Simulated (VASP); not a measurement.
# Mg25H48 (a cell with a defect) in VASP: further runs

Mg25H48 (a cell with a defect) is run at these levels: HSE06; tasks: single point.

Program: VASP 6.6.1. These are calculated values, not measurements. Logs are shortened: lines on timing, memory, paths and dates and some standing lists are left out, and cuts for length are marked.

**1. The cell of the first run**

The cell holds a defect, 73 atoms: a = 8.954 Å, b = 8.954 Å, c = 9.023 Å, α = 90.00°, β = 90.00°, γ = 90.00°.

**2. Single point, HSE06**

Input file POSCAR:

```
Mg25H48
1.0
    8.9543703100      0.0000000000      0.0000000000
    0.0000000000      8.9543703100      0.0000000000
    0.0000000000      0.0000000000      9.0232221000
Mg H
25 48
Direct
    0.2487236900      0.2515272300      0.1634849000
    0.0023028400     -0.0215583900      0.0081969200
    0.2486698800      0.2515368300      0.5032046800
   -0.0055543700      0.0085149800      0.3331192300
    0.0688378000      0.2432700500      0.8330255700
    0.0018674400     -0.0217068800      0.6579378800
    0.2481888500      0.7514586300      0.1718921400
   -0.0056010400      0.5231174100      0.0041112600
    0.2481990000      0.7514766300      0.4946394000
    0.0024873600      0.4944164700      0.3332715200
    0.2482432300      0.7516369100      0.8331821400
   -0.0054029800      0.5230984500      0.6623665100
    0.7483303800      0.2516684300      0.1663156500
    0.5022278400     -0.0206663000      0.0039915900
    0.7482062500      0.2515629900      0.5000570400
    0.4945178100      0.0083809900      0.3331536000
    0.7495562300      0.2520296600      0.8331357500
    0.5022417100     -0.0203415200      0.6623050100
    0.7486923200      0.7516425400      0.1716509100
    0.4944301900      0.5249708000      0.0083598300
    0.7482448700      0.7513313900      0.4947447700
    0.5022351400      0.4947601800      0.3332938800
    0.7483235800      0.7512779200      0.8331940600
    0.4941769800      0.5246016800      0.6583843200
    0.4325275200      0.2588208900      0.8337731300
    0.3556989900      0.3535546700     -0.0006706900
    0.3958312700      0.0934031100      0.1580087200
    0.1421298500      0.1488897000     -0.0003235900
    0.1010002400      0.4091564200      0.1578656800
    0.3529204700      0.3405072800      0.3334251900
    0.3963530200      0.0939938400      0.5085670500
    0.1442452200      0.1623816600      0.3331670300
    0.1016807200      0.4098001800      0.5083548700
    0.3550054500      0.3533491900      0.6683826300
    0.3893809100      0.0625165200      0.8331793600
    0.1412060500      0.1487187000      0.6658806700
    0.1069227700      0.4404268400      0.8332580200
    0.3544675300      0.8318639700      0.0022408400
    0.3934213800      0.5951543200      0.1754177100
    0.1421336900      0.6709464300      0.0019812600
    0.1034230600      0.9081132600      0.1750330900
    0.3528318500      0.8472736100      0.3333594500
    0.3928521300      0.5946035600      0.4915000100
    0.1439001000      0.6556419500      0.3331048900
    0.1028217400      0.9076542700      0.4909893100
    0.3543479100      0.8320801500      0.6643242400
    0.3940745800      0.5954180800      0.8334545400
    0.1421125900      0.6710413500      0.6644164300
    0.1027126100      0.9082269200      0.8329449300
    0.8728921600      0.3331252200     -0.0130713700
    0.8904427100      0.0909256400      0.1592577100
    0.6231077800      0.1705624000     -0.0147941300
    0.6058723400      0.4120330700      0.1589776700
    0.8543563500      0.3386933200      0.3333912300
    0.8903846200      0.0908782400      0.5073511700
    0.6422651100      0.1644367000      0.3329992500
    0.6057323800      0.4118685000      0.5071976000
    0.8729893000      0.3331965300      0.6796454200
    0.9078245900      0.0957290900      0.8334265200
    0.6233259000      0.1706119100      0.6807722600
    0.5906301100      0.4087208800      0.8330381100
    0.8518135200      0.8356184300      0.0005378000
    0.8892107000      0.5896733000      0.1717390100
    0.6452172400      0.6674903000      0.0008077700
    0.6083432200      0.9138662700      0.1713391400
    0.8524575500      0.8462998100      0.3333521800
    0.8887345400      0.5892309700      0.4950317900
    0.6442122000      0.6568790500      0.3329921700
    0.6076941500      0.9133152700      0.4947761500
    0.8512952300      0.8356078300      0.6658310300
    0.8855480600      0.5915914000      0.8332391800
    0.6448913400      0.6674026000      0.6656465000
    0.6109816100      0.9108521000      0.8331573300
```

Input file INCAR.step1:

```
SYSTEM = Mg25H48
ALGO = Normal ; EDIFF = 1E-5
ENCUT = 520 ; GGA = PE
ISIF = 2 ; ISMEAR = 0
LASPH = .True. ; LREAL = Auto
LUSENCCL = .False. ; LWAVE = .True.
NBANDS = 91 ; NELECT = 96.0
NELM = 80 ; PREC = Accurate
SIGMA = 0.01
```

Input file INCAR.step2:

```
SYSTEM = Mg25H48
ALGO = Normal ; EDIFF = 1E-6
ENCUT = 520 ; GGA = PE
HFSCREEN = 0.2079 ; ISIF = 2
ISMEAR = 0 ; ISTART = 1
LASPH = .True. ; LCHARG = .True.
LELF = .True. ; LHFCALC = .True.
LREAL = Auto ; LUSENCCL = .False.
LVHAR = .True. ; LWAVE = .False.
NBANDS = 91 ; NELECT = 96.0
NELM = 80 ; PREC = Accurate
PRECFOCK = Fast ; SIGMA = 0.01
```

Input file KPOINTS:

```
Automatic mesh
0
Gamma
  1 1 1
  0.25 0.25 0.25
```

Potentials or basis: VASP PAW PBE potentials, release 64 (Mg, H).

Launch:

```sh
cat potpaw_PBE.64/Mg/POTCAR potpaw_PBE.64/H/POTCAR > POTCAR
cp INCAR.step1 INCAR
mpirun -np 1 vasp_std > vasp.out
cp INCAR.step2 INCAR
mpirun -np 1 vasp_std > vasp.out
```

OUTCAR:

```text
SYSTEM = Mg25H48
   EDIFF = 1E-6
   ENCUT = 520
   GGA = PE
   HFSCREEN = 0.2079
   ISIF = 2
   ISMEAR = 0
   ISTART = 1
   LASPH = .True.
   LHFCALC = .True.
   LREAL = Auto
   NELECT = 96.0
   NELM = 80
   PREC = Accurate
   PRECFOCK = Fast

 ion  position               nearest neighbor table
   1  0.249  0.252  0.163-  27 1.93  29 1.94  32 1.96  30 1.96  28 1.99  26 1.99   3 3.07   5 3.39
                            25 3.40  16 3.45  10 3.46  22 3.50   4 3.50  20 3.58   2 3.58  14 3.63
   2  0.002  0.978  0.008-  62 1.86  41 1.87  49 1.92  51 1.97  28 1.98  59 2.07   5 2.91   4 2.95
                             6 3.16   7 3.34  19 3.38  11 3.39  23 3.44   1 3.58  13 3.63
   3  0.249  0.252  0.503-  31 1.93  33 1.93  30 1.96  32 1.97  36 1.98  34 1.99   1 3.07   5 3.38
                            25 3.41  10 3.46  16 3.46  22 3.50   4 3.50  24 3.57   6 3.58  18 3.63
   4  0.994  0.009  0.333-  32 1.92  66 1.93  45 1.95  41 1.95  51 1.97  55 1.97   6 2.94   2 2.95
                            13 3.44  15 3.44  19 3.50   1 3.50   3 3.50  21 3.51   7 3.55   9 3.55
   5  0.069  0.243  0.833-  37 1.80  28 1.85  36 1.85  59 1.96  17 2.86   2 2.91   6 2.91  12 3.02
                             8 3.02  25 3.26   3 3.38   1 3.39
   6  0.002  0.978  0.658-  70 1.86  45 1.87  49 1.92  55 1.96  36 1.97  59 2.08   5 2.91   4 2.94
                             2 3.16   9 3.34  21 3.38  11 3.39  23 3.43   3 3.58  15 3.63
   7  0.248  0.751  0.172-  41 1.91  39 1.91  44 1.93  42 1.93  38 1.94  40 1.94   9 2.91  11 3.06
                            20 3.34   2 3.34  14 3.41   8 3.41  10 3.50  16 3.50   4 3.55  22 3.55
   8  0.994  0.523  0.004-  40 1.87  63 1.88  71 1.92  29 1.97  37 1.98  50 2.03  10 2.98   5 3.02
                            12 3.08  19 3.36  23 3.38   7 3.41  11 3.43  13 3.59  17 3.62   1 3.63
   9  0.248  0.751  0.495-  45 1.91  43 1.91  42 1.93  44 1.93  48 1.94  46 1.94   7 2.91  11 3.05
                             6 3.34  24 3.34  12 3.41  18 3.41  10 3.50  16 3.50  22 3.55   4 3.55
  10  0.002  0.494  0.333-  44 1.92  54 1.92  33 1.96  29 1.97  63 1.97  67 1.97  12 2.98   8 2.98
                             1 3.46   3 3.46  13 3.49  15 3.49   7 3.50   9 3.50  19 3.55  21 3.55
  11  0.248  0.752  0.833-  47 1.91  49 1.91  48 1.93  46 1.93  40 1.94  38 1.94   9 3.05   7 3.06
                             2 3.39  24 3.39  20 3.39   6 3.39  14 3.42  18 3.42  12 3.42   8 3.43
  12  0.995  0.523  0.662-  48 1.87  67 1.88  71 1.93  33 1.97  37 1.98  58 2.03  10 2.98   5 3.02
                             8 3.08  21 3.37  23 3.38   9 3.41  11 3.42  15 3.60  17 3.62   3 3.63
  13  0.748  0.252  0.166-  53 1.92  51 1.92  56 1.94  54 1.94  50 2.10  52 2.11  17 3.01  15 3.01
                             4 3.44  22 3.44  10 3.49  16 3.49   8 3.59  14 3.60  20 3.63   2 3.63
  14  0.502  0.979  0.004-  38 1.87  65 1.88  73 1.92  27 1.97  35 1.99  52 2.03  16 2.98  25 3.00
                            18 3.08  19 3.36  23 3.38   7 3.41  11 3.42  13 3.60   1 3.63  17 3.64
  15  0.748  0.252  0.500-  57 1.92  55 1.92  54 1.94  56 1.94  58 2.10  60 2.11  17 3.01  13 3.01
                            22 3.44   4 3.44  16 3.49  10 3.49  18 3.59  12 3.60   6 3.63  24 3.63
  16  0.495  0.008  0.333-  42 1.92  56 1.92  27 1.96  31 1.97  69 1.97  65 1.97  18 2.98  14 2.98
                             1 3.45   3 3.46  15 3.49  13 3.49   7 3.50   9 3.50  21 3.55  19 3.55
  17  0.750  0.252  0.833-  58 1.92  50 1.92  52 1.92  60 1.92  59 1.99  61 2.00  25 2.84   5 2.86
                            15 3.01  13 3.01   8 3.62  12 3.62  18 3.64  14 3.64
  18  0.502  0.980  0.662-  46 1.87  69 1.88  73 1.92  31 1.97  35 1.99  60 2.03  16 2.98  25 3.01
                            14 3.08  21 3.36  23 3.38   9 3.41  11 3.42  15 3.59   3 3.63  17 3.64
  19  0.749  0.752  0.172-  63 1.92  65 1.92  66 1.93  68 1.93  62 1.95  64 1.95  21 2.92  23 3.05
                             8 3.36  14 3.36   2 3.38  20 3.39   4 3.50  22 3.51  16 3.55  10 3.55
  20  0.494  0.525  0.008-  64 1.86  39 1.87  47 1.92  53 1.97  26 1.98  61 2.08  25 2.91  22 2.95
                            24 3.16   7 3.34  19 3.39  11 3.39  23 3.43   1 3.58  13 3.63
  21  0.748  0.751  0.495-  69 1.92  67 1.92  68 1.93  66 1.93  72 1.95  70 1.95  19 2.92  23 3.05
                            18 3.36  12 3.37   6 3.38  24 3.39  22 3.50   4 3.51  16 3.55  10 3.55
  22  0.502  0.495  0.333-  30 1.92  68 1.93  39 1.95  43 1.95  57 1.97  53 1.97  20 2.95  24 2.95
                            15 3.44  13 3.44   1 3.50   3 3.50  21 3.50  19 3.51   9 3.55   7 3.55
  23  0.748  0.751  0.833-  73 1.89  71 1.89  70 1.92  64 1.92  72 1.93  62 1.93  21 3.05  19 3.05
                            14 3.38   8 3.38  12 3.38  18 3.38  20 3.43  24 3.43   6 3.43   2 3.44
  24  0.494  0.525  0.658-  72 1.86  43 1.87  47 1.92  57 1.97  34 1.98  61 2.08  25 2.91  22 2.95
                            20 3.16   9 3.34  11 3.39  21 3.39  23 3.43   3 3.57  15 3.63
  25  0.433  0.259  0.834-  35 1.80  26 1.85  34 1.85  61 1.95  17 2.84  20 2.91  24 2.91  14 3.00
[... 312 lines left out ...]
   NFREE  =      0    steps in history (QN), initial steepest desc. (CG)
   ISIF   =      2    stress and relaxation
   ISYM   =      3    0-nonsym 1-usesym 2-fastsym
   POTIM  = 0.5000    time-step for ionic-motion
   TEBEG  =    0.0;   TEEND  =   0.0 temperature during run
   PSTRESS=    0.0 pullay stress
   NELECT =      96.0000    total number of electrons
   NUPDOWN=      -1.0000    fix difference up-down
   EMIN   =  10.00;   EMAX   =-10.00  energy-range for DOS
   EFERMI =   0.00;   METHOD = LEGACY
   ISMEAR =     0;   SIGMA  =   0.01  broadening in eV -4-tet -1-fermi 0-gaus
   EFERMI_NEDOS =   21; number of points for ismear=-14 and -15
   IALGO  =     38    algorithm
   IMIX   =      1    mixing-type and parameters
     AMIX     =   0.40;   BMIX     =  1.00
     AMIX_MAG =   1.60;   BMIX_MAG =  1.00
  volume/ion in A,a.u.               =       9.91        66.88
  Fermi-wavevector in a.u.,A,eV,Ry     =   0.835003  1.577927  9.486388  0.697230
  Thomas-Fermi vector in A             =   1.948489
   LORBIT       =      0    0 simple, 1 ext, 2 COOP (PROOUT), +10 PAW based schemes
   GGA     = PE    functional components
   LHFCALC =     T    Hartree Fock is set to
   PRECFOCK=fast      Normal, Fast or Accurate (Low or Medium for compatibility)
   ENCUT4O =  -1.0   cutoff for four orbital integrals eV
   NKREDX  =     1    reduce k-point grid by
   NKREDY  =     1    reduce k-point grid by
   NKREDZ  =     1    reduce k-point grid by
   AEXX    =    0.2500 exact exchange contribution
   HFSCREEN=    0.2079 screening length (either q_TF or 0.3 A-1)
   HFSCREENC=   0.2079 screening length for correlation (either q_TF or 0.3 A-1)
   ENCUTFOCK=  -1.0 apply spherical cutoff to Coloumb kernel
   IVDW    =     0    specifies the selected vdW correction
   LEPSILON=     F    determine dielectric tensor
   LRPA    =     F    only Hartree local field effects (RPA)
 non-spin polarized calculation
 Gauss-broadening in eV      SIGMA  =   0.01
  energy-cutoff  :      520.00
  volume of cell :      723.49
 maximum number of plane-waves:     19473
 NGX is ok and might be reduce to    70
  NGX = 36; NGY = 36; NGZ = 36

 number of electron      95.9999999 magnetization

 Free energy of the ion-electron system (eV)
  ---------------------------------------------------
  ext. energy  EPLUGINS =         0.00000000
  ---------------------------------------------------
  free energy    TOTEN  =      -244.70402564 eV

  energy without entropy =     -244.70402564  energy(sigma->0) =     -244.70402564

 E-fermi :  -1.0077     XC(G=0):  -7.1244

 val. band max:       -1.0605844788   @ k =   0.2500   0.2500   0.2500
 cond. band min:       3.8084024678   @ k =  -0.2500  -0.2500   0.2500
 fundamental gap:      4.8689869466
 Fermi energy:        -1.0076718077

 k-point     1 :       0.2500    0.2500    0.2500
  band No.  band energies     occupation
      1      -8.1015      2.00000
      2      -7.2344      2.00000
      3      -7.1832      2.00000
      4      -7.0157      2.00000
      5      -6.3781      2.00000
      6      -6.1823      2.00000
[... 241 lines left out ...]
     59       5.3579      0.00000
     60       5.4478      0.00000
 [bands above 60 left out]

------------------------ aborting loop because EDIFF is reached ----------------------------------------

  FORCE on cell =-STRESS in cart. coord.  units (eV):
  Direction    XX          YY          ZZ          XY          YZ          ZX
  --------------------------------------------------------------------------------------
  -------------------------------------------------------------------------------------
  Total       -7.0291164     -0.7054126     -8.7714215      0.8492467     -0.0156049      0.0293140
  in kB      -15.5660911     -1.5621475    -19.4244536      1.8806704     -0.0345573      0.0649164
  external PRESSURE =     -12.1842307 kB  Pullay stress =       0.0000000 kB

 VOLUME and BASIS-vectors are now :
 -----------------------------------------------------------------------------
  energy-cutoff  :      520.00
  volume of cell :      723.49
      direct lattice vectors                 reciprocal lattice vectors
     8.954370310  0.000000000  0.000000000     0.111677311  0.000000000  0.000000000
     0.000000000  8.954370310  0.000000000     0.000000000  0.111677311  0.000000000
     0.000000000  0.000000000  9.023222100     0.000000000  0.000000000  0.110825156

 POSITION                                       TOTAL-FORCE (eV/Angst)
 -----------------------------------------------------------------------------------
      2.22716      2.25227      1.47516         0.001348      0.000947      0.027441
      0.02062      8.76133      0.07396         0.003468     -0.012075      0.034584
      2.22668      2.25235      4.54053         0.005632     -0.001142     -0.029982
      8.90463      0.07625      3.00581         0.017593     -0.019460      0.002888
      0.61640      2.17833      7.51657        -0.013597     -0.034884     -0.006408
      0.01672      8.76000      5.93672         0.005513     -0.016131     -0.032616
[... 65 lines left out ...]
      5.77460      5.97617      6.00628        -0.020086     -0.026871      0.006353
      5.47096      8.15611      7.51776        -0.011488     -0.016443     -0.000067
 -----------------------------------------------------------------------------------
    total drift:                                0.008088     -0.010113      0.001852

  FREE ENERGIE OF THE ION-ELECTRON SYSTEM (eV)
  ---------------------------------------------------
  free  energy   TOTEN  =      -244.7040256377 eV

  energy  without entropy=     -244.7040256377  energy(sigma->0) =     -244.70402564
```

It took 3.7 min on 1 × NVIDIA H100 80GB with 1 thread of Intel Xeon Platinum 8481C at 2.70GHz (Sapphire Rapids), shared host; peak memory 1.6 GiB.

Results:

```yaml
Free_energy: -244.7040 eV
Largest_force: 0.122 eV/Å
```

Forces on the atoms (eV/Å):
```
Mg   0.001  0.001  0.027
Mg   0.003 -0.012  0.035
Mg   0.006 -0.001 -0.030
Mg   0.018 -0.019  0.003
Mg  -0.014 -0.035 -0.006
Mg   0.006 -0.016 -0.033
Mg   0.002  0.001  0.011
Mg   0.023  0.007  0.019
Mg   0.000 -0.001 -0.015
Mg  -0.005  0.010 -0.002
Mg   0.002 -0.001  0.003
Mg   0.018  0.010 -0.018
Mg   0.000  0.006  0.058
Mg  -0.028 -0.004  0.018
Mg  -0.001  0.004 -0.059
Mg   0.001 -0.007  0.000
Mg   0.000  0.006  0.001
Mg  -0.029 -0.011 -0.015
Mg  -0.003 -0.001  0.018
Mg  -0.005  0.011  0.032
Mg   0.002 -0.002 -0.018
Mg  -0.017  0.016 -0.001
Mg   0.000 -0.003  0.000
Mg  -0.002  0.012 -0.034
Mg   0.022  0.029  0.001
H    0.040 -0.038 -0.034
H    0.001 -0.002  0.012
H   -0.045  0.041 -0.027
H    0.003  0.006  0.018
H    0.003  0.006 -0.006
H   -0.006 -0.006 -0.020
H   -0.006 -0.006  0.005
H   -0.004  0.000 -0.010
H    0.042 -0.038  0.020
H    0.078  0.087  0.001
H   -0.038  0.047  0.040
H   -0.076 -0.096  0.000
H    0.011  0.022 -0.008
H    0.013 -0.006 -0.042
H   -0.012 -0.023 -0.005
H   -0.019  0.005 -0.033
H   -0.012  0.000 -0.003
H    0.020 -0.002  0.034
H    0.012  0.004  0.004
H   -0.012  0.007  0.042
H    0.013  0.023  0.003
H    0.015  0.008 -0.004
H   -0.013 -0.025  0.008
H   -0.016 -0.007  0.004
H   -0.042 -0.002 -0.021
H    0.000  0.004  0.002
H    0.040 -0.004 -0.021
H    0.007 -0.004  0.017
H   -0.002  0.000 -0.005
H   -0.006  0.006 -0.015
H    0.007 -0.002  0.005
H    0.003  0.000 -0.006
H   -0.038 -0.005  0.017
H    0.017  0.040 -0.005
H    0.043 -0.007  0.027
H   -0.022 -0.039  0.007
H    0.016  0.024 -0.008
H    0.020  0.004 -0.039
H   -0.019 -0.024 -0.003
H   -0.023 -0.009 -0.034
H   -0.015 -0.008 -0.002
H    0.026  0.008  0.032
H    0.014  0.008  0.005
H   -0.017 -0.003  0.041
H    0.021  0.026  0.005
H    0.015  0.023 -0.002
H   -0.020 -0.027  0.006
H   -0.011 -0.016  0.000
```

Caveat: the cell carries a net charge on a neutralising background, which shifts energy and pressure; the cell is charged against a uniform background, so pressure and absolute levels hang on convention; the PAW data sets were made with another functional, which shifts forces and pressure a little.

(Part 1 of 2 ends here.)
